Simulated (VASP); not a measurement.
# SrTl (Pm-3m) in VASP: settings compared, part 2 of 2

VASP 6.6.1. The steps go on from the part before.

**5. Relaxation of cell and atoms, LDA**

This run uses another cell than the first one, of 32.77 Å³/atom, 1.059 times its volume.

The input, INCAR:

```
ALGO = Normal
EDIFF = 1E-6
EDIFFG = -0.005
ENCUT = 600
IBRION = 2
ISIF = 3
ISMEAR = -1
LASPH = True
LCHARG = False
LREAL = False
LWAVE = False
NELM = 60
NSW = 60
PREC = Accurate
SIGMA = 0.1
```

The input, KPOINTS:

```
k-points
0
Gamma
  6 6 6
```

The input, POSCAR:

```
SrTl
1.0
    4.0320000000      0.0000000000      0.0000000000
    0.0000000000      4.0320000000      0.0000000000
    0.0000000000      0.0000000000      4.0320000000
Sr Tl
1 1
Direct
    0.0000000000      0.0000000000      0.0000000000
    0.5000000000      0.5000000000      0.5000000000
```

Potentials or basis: VASP PAW LDA potentials, release 64 (Sr_sv, Tl_d).

Started as:

```
$ cat potpaw_LDA.64/Sr_sv/POTCAR potpaw_LDA.64/Tl_d/POTCAR > POTCAR
$ mpirun -np 1 vasp_std > vasp.out
```

OUTCAR:

```text
EDIFF = 1E-6
   EDIFFG = -0.005
   ENCUT = 600
   IBRION = 2
   ISIF = 3
   ISMEAR = -1
   LASPH = True
   LREAL = False
   NELM = 60
   NSW = 60
   PREC = Accurate

 ion  position               nearest neighbor table
   1  0.000  0.000  0.000-   2 3.49   2 3.49   2 3.49   2 3.49   2 3.49   2 3.49   2 3.49   2 3.49

   2  0.500  0.500  0.500-   1 3.49   1 3.49   1 3.49   1 3.49   1 3.49   1 3.49   1 3.49   1 3.49

  LATTYP: Found a simple cubic cell.
 ALAT       =     4.0320000000

  Lattice vectors:

 A1 = (   4.0320000000,   0.0000000000,   0.0000000000)
 A2 = (   0.0000000000,   4.0320000000,   0.0000000000)
 A3 = (   0.0000000000,   0.0000000000,   4.0320000000)

Analysis of symmetry for initial positions (statically):
=====================================================================
 Subroutine PRICEL returns:
 Original cell was already a primitive cell.

 Routine SETGRP: Setting up the symmetry group for a
 simple cubic supercell.

 Subroutine GETGRP returns: Found 48 space group operations
 (whereof 48 operations were pure point group operations)
 out of a pool of 48 trial point group operations.

The static configuration has the point symmetry O_h .

Analysis of symmetry for dynamics (positions and initial velocities):
=====================================================================
 Subroutine PRICEL returns:
 Original cell was already a primitive cell.

 Routine SETGRP: Setting up the symmetry group for a
 simple cubic supercell.

 Subroutine GETGRP returns: Found 48 space group operations
 (whereof 48 operations were pure point group operations)
 out of a pool of 48 trial point group operations.

The dynamic configuration has the point symmetry O_h .

 Subroutine INISYM returns: Found 48 space group operations
 (whereof 48 operations are pure point group operations),
 and found     1 'primitive' translations

----------------------------------------------------------------------------------------

                                     Primitive cell

[... 101 lines left out ...]
   EFERMI_NEDOS =   21; number of points for ismear=-14 and -15
   IALGO  =     38    algorithm
   IMIX   =      4    mixing-type and parameters
     AMIX     =   0.40;   BMIX     =  1.00
     AMIX_MAG =   1.60;   BMIX_MAG =  1.00
  volume/ion in A,a.u.               =      32.77       221.17
  Fermi-wavevector in a.u.,A,eV,Ry     =   1.154685  2.182039 18.140618  1.333298
  Thomas-Fermi vector in A             =   2.291320
   LORBIT       =      0    0 simple, 1 ext, 2 COOP (PROOUT), +10 PAW based schemes
   GGA     = CA    functional components
   LHFCALC =     F    Hartree Fock is set to
   AEXX    =    0.0000 exact exchange contribution
   IVDW    =     0    specifies the selected vdW correction
   LEPSILON=     F    determine dielectric tensor
   LRPA    =     F    only Hartree local field effects (RPA)
 conjugate gradient relaxation of ions
 non-spin polarized calculation
  energy-cutoff  :      600.00
  volume of cell :       65.55
 maximum number of plane-waves:      2272
   NGX = 17   NGY = 17   NGZ = 17

--------------------------------------- Ionic step        1  -------------------------------------------

 number of electron      23.0000003 magnetization

 Free energy of the ion-electron system (eV)
  ---------------------------------------------------
  ext. energy  EPLUGINS =         0.00000000
  ---------------------------------------------------
  free energy    TOTEN  =        -5.88466166 eV

  energy without entropy =       -5.85129821  energy(sigma->0) =       -5.86797994

------------------------ aborting loop because EDIFF is reached ----------------------------------------

  FORCE on cell =-STRESS in cart. coord.  units (eV):
  Direction    XX          YY          ZZ          XY          YZ          ZX
  --------------------------------------------------------------------------------------
  -------------------------------------------------------------------------------------
  Total       -0.6625883     -0.6625883     -0.6625883     -0.0000000     -0.0000000     -0.0000000
  in kB      -16.1954404    -16.1954404    -16.1954404     -0.0000000     -0.0000000     -0.0000000
  external PRESSURE =     -16.1954404 kB  Pullay stress =       0.0000000 kB
[... 59 lines left out ...]
--------------------------------------- Ionic step        3  -------------------------------------------

 number of electron      23.0000002 magnetization

 Free energy of the ion-electron system (eV)
  ---------------------------------------------------
  ext. energy  EPLUGINS =         0.00000000
  ---------------------------------------------------
  free energy    TOTEN  =        -5.90214889 eV

  energy without entropy =       -5.86795970  energy(sigma->0) =       -5.88505430

 E-fermi :   4.7132     XC(G=0):  -9.8147

 val. band max:        4.6891913606   @ k =   0.1667   0.0000   0.0000
 cond. band min:       4.8349461703   @ k =   0.5000   0.3333   0.3333
 fundamental gap:      0.1457548097
 Fermi energy:         4.7131639978

 k-point     1 :       0.0000    0.0000    0.0000
  band No.  band energies     occupation
      1     -30.9302      2.00000
      2     -12.9819      2.00000
      3     -12.9819      2.00000
      4     -12.9819      2.00000
      5      -6.9004      2.00000
      6      -6.9004      2.00000
      7      -6.7573      2.00000
      8      -6.7573      2.00000
      9      -6.7573      2.00000
     10      -3.4991      2.00000
     11       5.7834      0.00004
     12       5.7834      0.00004
     13       7.6202      0.00000
     14       7.6202      0.00000
[... 370 lines left out ...]
  FREE ENERGIE OF THE ION-ELECTRON SYSTEM (eV)
  ---------------------------------------------------
  free  energy   TOTEN  =        -5.9021488886 eV

  energy  without entropy=       -5.8679597046  energy(sigma->0) =       -5.88505430

 reached required accuracy - stopping structural energy minimisation
```

It took 45 s on 1 thread of Intel Xeon Platinum 8375C at 2.90GHz (Ice Lake), shared host; peak memory 0.18 GiB.

Results:

- Free energy: -5.9021 eV
- Relaxed volume: 31.13 Å³/atom
- Relaxed cell: a = 3.963 Å, b = 3.963 Å, c = 3.963 Å, α = 90.00°, β = 90.00°, γ = 90.00°
- Space group after relaxing (to 0.05 Å): Pm-3m (No. 221)
- Energy gained by relaxing: 8.7 meV/atom
- Ionic steps: 3
- Pressure after relaxing: 0.0 GPa
- Band gap on the k mesh: none (metal or under the smearing width)

The path:
| step | energy change (eV) | largest force (eV/Å) | pressure (GPa) | volume (Å³) |
| --- | --- | --- | --- | --- |
| 1 | 0.0000 | 0.0000 | -1.62 | 65.55 |
| 2 | -0.0174 | 0.0000 | -0.12 | 62.46 |
| 3 | -0.0175 | 0.0000 | -0.01 | 62.25 |

Final structure:
```
Sr Tl
1.0
     3.96323    0.00000    0.00000
     0.00000    3.96323    0.00000
     0.00000    0.00000    3.96323
Sr Tl
1 1
Cartesian
  0.0000 0.0000 0.0000
  1.9816 1.9816 1.9816
```

Spin-orbit coupling is left out, which matters for the levels of Tl. LDA usually gives volumes a few per cent too small.

**6. Relaxation of cell and atoms, PBEsol**

This run uses another cell than the first one, of 32.77 Å³/atom, 1.059 times its volume.

The input, INCAR:

```
SYSTEM = SrTl
  PREC = Accurate
  ENCUT = 600
  EDIFF = 1E-7
  ISMEAR = -1
  SIGMA = 0.1
  LREAL = .FALSE.
  LASPH = .TRUE.
  NELM = 80
  ALGO = Normal
  ISIF = 3
  LWAVE = .FALSE.
  LCHARG = .FALSE.
  GGA = PS
  IBRION = 2
  NSW = 60
  EDIFFG = -0.005
```

The input, KPOINTS:

```
regular mesh
0
G
  6 6 6
  0 0 0
```

POSCAR is that of step 5.

Potentials or basis: VASP PAW PBE potentials, release 64 (Sr_sv, Tl_d).

Started as:

```
$ cat potpaw_PBE.64/Sr_sv/POTCAR potpaw_PBE.64/Tl_d/POTCAR > POTCAR
$ mpirun -np 1 vasp_std > vasp.out
```

Run time: 40 s. Hardware: 1 thread of Intel Xeon Platinum 8375C at 2.90GHz (Ice Lake), shared host; peak memory 0.2 GiB.

The run converged. Its results:

| Item | Value |
| --- | --- |
| Free energy | -5.4347 eV |
| Relaxed volume | 32.67 Å³/atom |
| Relaxed cell | a = 4.028 Å, b = 4.028 Å, c = 4.028 Å, α = 90.00°, β = 90.00°, γ = 90.00° |
| Space group after relaxing (to 0.05 Å) | Pm-3m (No. 221) |
| Energy gained by relaxing | 0.0 meV/atom |
| Ionic steps | 2 |
| Pressure after relaxing | 0.0 GPa |
| Band gap on the k mesh | none (metal or under the smearing width) |

Final structure:
```cif
data_structure
_symmetry_space_group_name_H-M 'P 1'
_symmetry_Int_Tables_number 1
_cell_length_a 4.0276
_cell_length_b 4.0276
_cell_length_c 4.0276
_cell_angle_alpha 90.000
_cell_angle_beta 90.000
_cell_angle_gamma 90.000
_cell_volume 65.33
loop_
_atom_site_label
_atom_site_type_symbol
_atom_site_fract_x
_atom_site_fract_y
_atom_site_fract_z
_atom_site_occupancy
Sr1 Sr 0.00000 0.00000 0.00000 1
Tl1 Tl 0.50000 0.50000 0.50000 1
```

Levels at points of the mesh, in eV from the Fermi level:
```tsv
k point	band 7	band 8	band 9	band 10	band 11	band 12	band 13	band 14	band 15
(0.00, 0.00, 0.00)	-11.37	-11.37	-11.37	-8.00	1.14	1.14	2.82	2.82	2.82
(0.50, 0.00, 0.00)	-11.40	-11.36	-11.33	-6.46	-3.09	1.50	1.53	1.53	5.00
(0.50, 0.50, 0.00)	-11.43	-11.42	-11.24	-6.06	-0.91	-0.91	0.86	3.64	3.64
(0.50, 0.50, 0.50)	-11.43	-11.24	-11.24	-4.77	-1.54	-1.54	-1.54	4.29	4.29
```

Caveat: the PAW data sets were made with another functional, which shifts forces and pressure a little. Spin-orbit coupling is left out, which matters for the levels of Tl.

**7. Relaxation of cell and atoms, BLYP+D3(BJ)**

This run uses another cell than the first one, of 32.77 Å³/atom, 1.059 times its volume.

The input, INCAR:

```
SYSTEM = SrTl
AGGAC = 1.0
AGGAX = 1.0
ALDAC = 0.0
ALDAX = 1.0
ALGO = Normal
EDIFF = 1E-7
EDIFFG = -0.005
ENCUT = 600
GGA = B5
IBRION = 2
ISIF = 3
ISMEAR = -1
IVDW = 12
LASPH = .TRUE.
LCHARG = .FALSE.
LREAL = .FALSE.
LWAVE = .FALSE.
NELM = 80
NSW = 60
PREC = Accurate
SIGMA = 0.1
VDW_A1 = 0.4298
VDW_A2 = 4.2359
VDW_S6 = 1.0
VDW_S8 = 2.6996
```

The input, KPOINTS:

```
k-points
0
G
  6 6 6
  0 0 0
```

POSCAR is that of step 6.

Started as:

```
$ cat potpaw_PBE.64/Sr_sv/POTCAR potpaw_PBE.64/Tl_d/POTCAR > POTCAR
$ mpirun -np 1 vasp_std > vasp.out
```

Wall time 58 s (1 thread of Intel Xeon Platinum 8375C at 2.90GHz (Ice Lake), shared host); peak memory 0.21 GiB.

The run converged. Its results:

| Item | Value |
| --- | --- |
| Free energy | -5.0411 eV |
| Relaxed volume | 32.50 Å³/atom |
| Relaxed cell | a = 4.021 Å, b = 4.021 Å, c = 4.021 Å, α = 90.00°, β = 90.00°, γ = 90.00° |
| Space group after relaxing (to 0.05 Å) | Pm-3m (No. 221) |
| Energy gained by relaxing | 0.3 meV/atom |
| Ionic steps | 2 |
| Pressure after relaxing | 0.0 GPa |
| Band gap on the k mesh | none (metal or under the smearing width) |
| Dispersion energy per atom | -0.780 eV |

Step by step:
| step | energy change (eV) | largest force (eV/Å) | pressure (GPa) | volume (Å³) |
| --- | --- | --- | --- | --- |
| 1 | 0.0000 | 0.0000 | -0.28 | 65.55 |
| 2 | -0.0005 | 0.0000 | -0.02 | 65.00 |

Final structure:
```
CELL_PARAMETERS angstrom
4.02071 0.00000 0.00000
0.00000 4.02071 0.00000
0.00000 0.00000 4.02071
ATOMIC_POSITIONS crystal
Sr 0.00000 0.00000 0.00000
Tl 0.50000 0.50000 0.50000
```

Levels at points of the mesh, in eV from the Fermi level:
| k point | band 8 | band 9 | band 10 | band 11 | band 12 | band 13 | band 14 | band 15 |
| --- | --- | --- | --- | --- | --- | --- | --- | --- |
| (0.00, 0.00, 0.00) | -11.47 | -11.47 | -8.07 | 1.17 | 1.17 | 2.76 | 2.76 | 2.76 |
| (0.50, 0.00, 0.00) | -11.46 | -11.43 | -6.59 | -3.02 | 1.40 | 1.40 | 1.51 | 4.74 |
| (0.50, 0.50, 0.00) | -11.51 | -11.34 | -6.20 | -0.88 | -0.88 | 0.97 | 3.50 | 3.50 |
| (0.50, 0.50, 0.50) | -11.33 | -11.33 | -4.94 | -1.59 | -1.59 | -1.59 | 4.59 | 4.59 |

Caveat: the PAW data sets were made with another functional, which shifts forces and pressure a little; pairwise dispersion overbinds metals, which lowers pressure and volume. Spin-orbit coupling is left out, which matters for the levels of Tl.

**8. Summary**

```csv
task,level,potentials or basis,cell,cutoff (eV),gap on the mesh (eV),pressure (GPa),relaxed volume (Å³/atom)
single point,LDA,"VASP PAW LDA potentials, release 64 (Sr_sv, Tl_d)","Pm-3m, 30.95 Å³/atom",520,none,0.2,-
single point,PBEsol,"VASP PAW PBE potentials, release 64 (Sr_sv, Tl_d)","Pm-3m, 32.63 Å³/atom",520,none,0.0,-
single point,BLYP+D3(BJ),"VASP PAW PBE potentials, release 64 (Sr_sv, Tl_d)","Pm-3m, 32.33 Å³/atom",520,none,0.1,-
relaxation of cell and atoms,LDA,"VASP PAW LDA potentials, release 64 (Sr_sv, Tl_d)",relaxed,600,none,0.0,31.13
relaxation of cell and atoms,PBEsol,"VASP PAW PBE potentials, release 64 (Sr_sv, Tl_d)",relaxed,600,none,0.0,32.67
relaxation of cell and atoms,BLYP+D3(BJ),"VASP PAW PBE potentials, release 64 (Sr_sv, Tl_d)",relaxed,600,none,0.0,32.50
```

Alike in all rows: no spin polarisation; k mesh 6 × 6 × 6; smearing fermi-dirac 0.1 eV.

Caveats: the PAW data sets were made with another functional, which shifts forces and pressure a little (some runs); pairwise dispersion overbinds metals, which lowers pressure and volume (some runs).

Absolute energies hang on the potentials; compare differences alone.
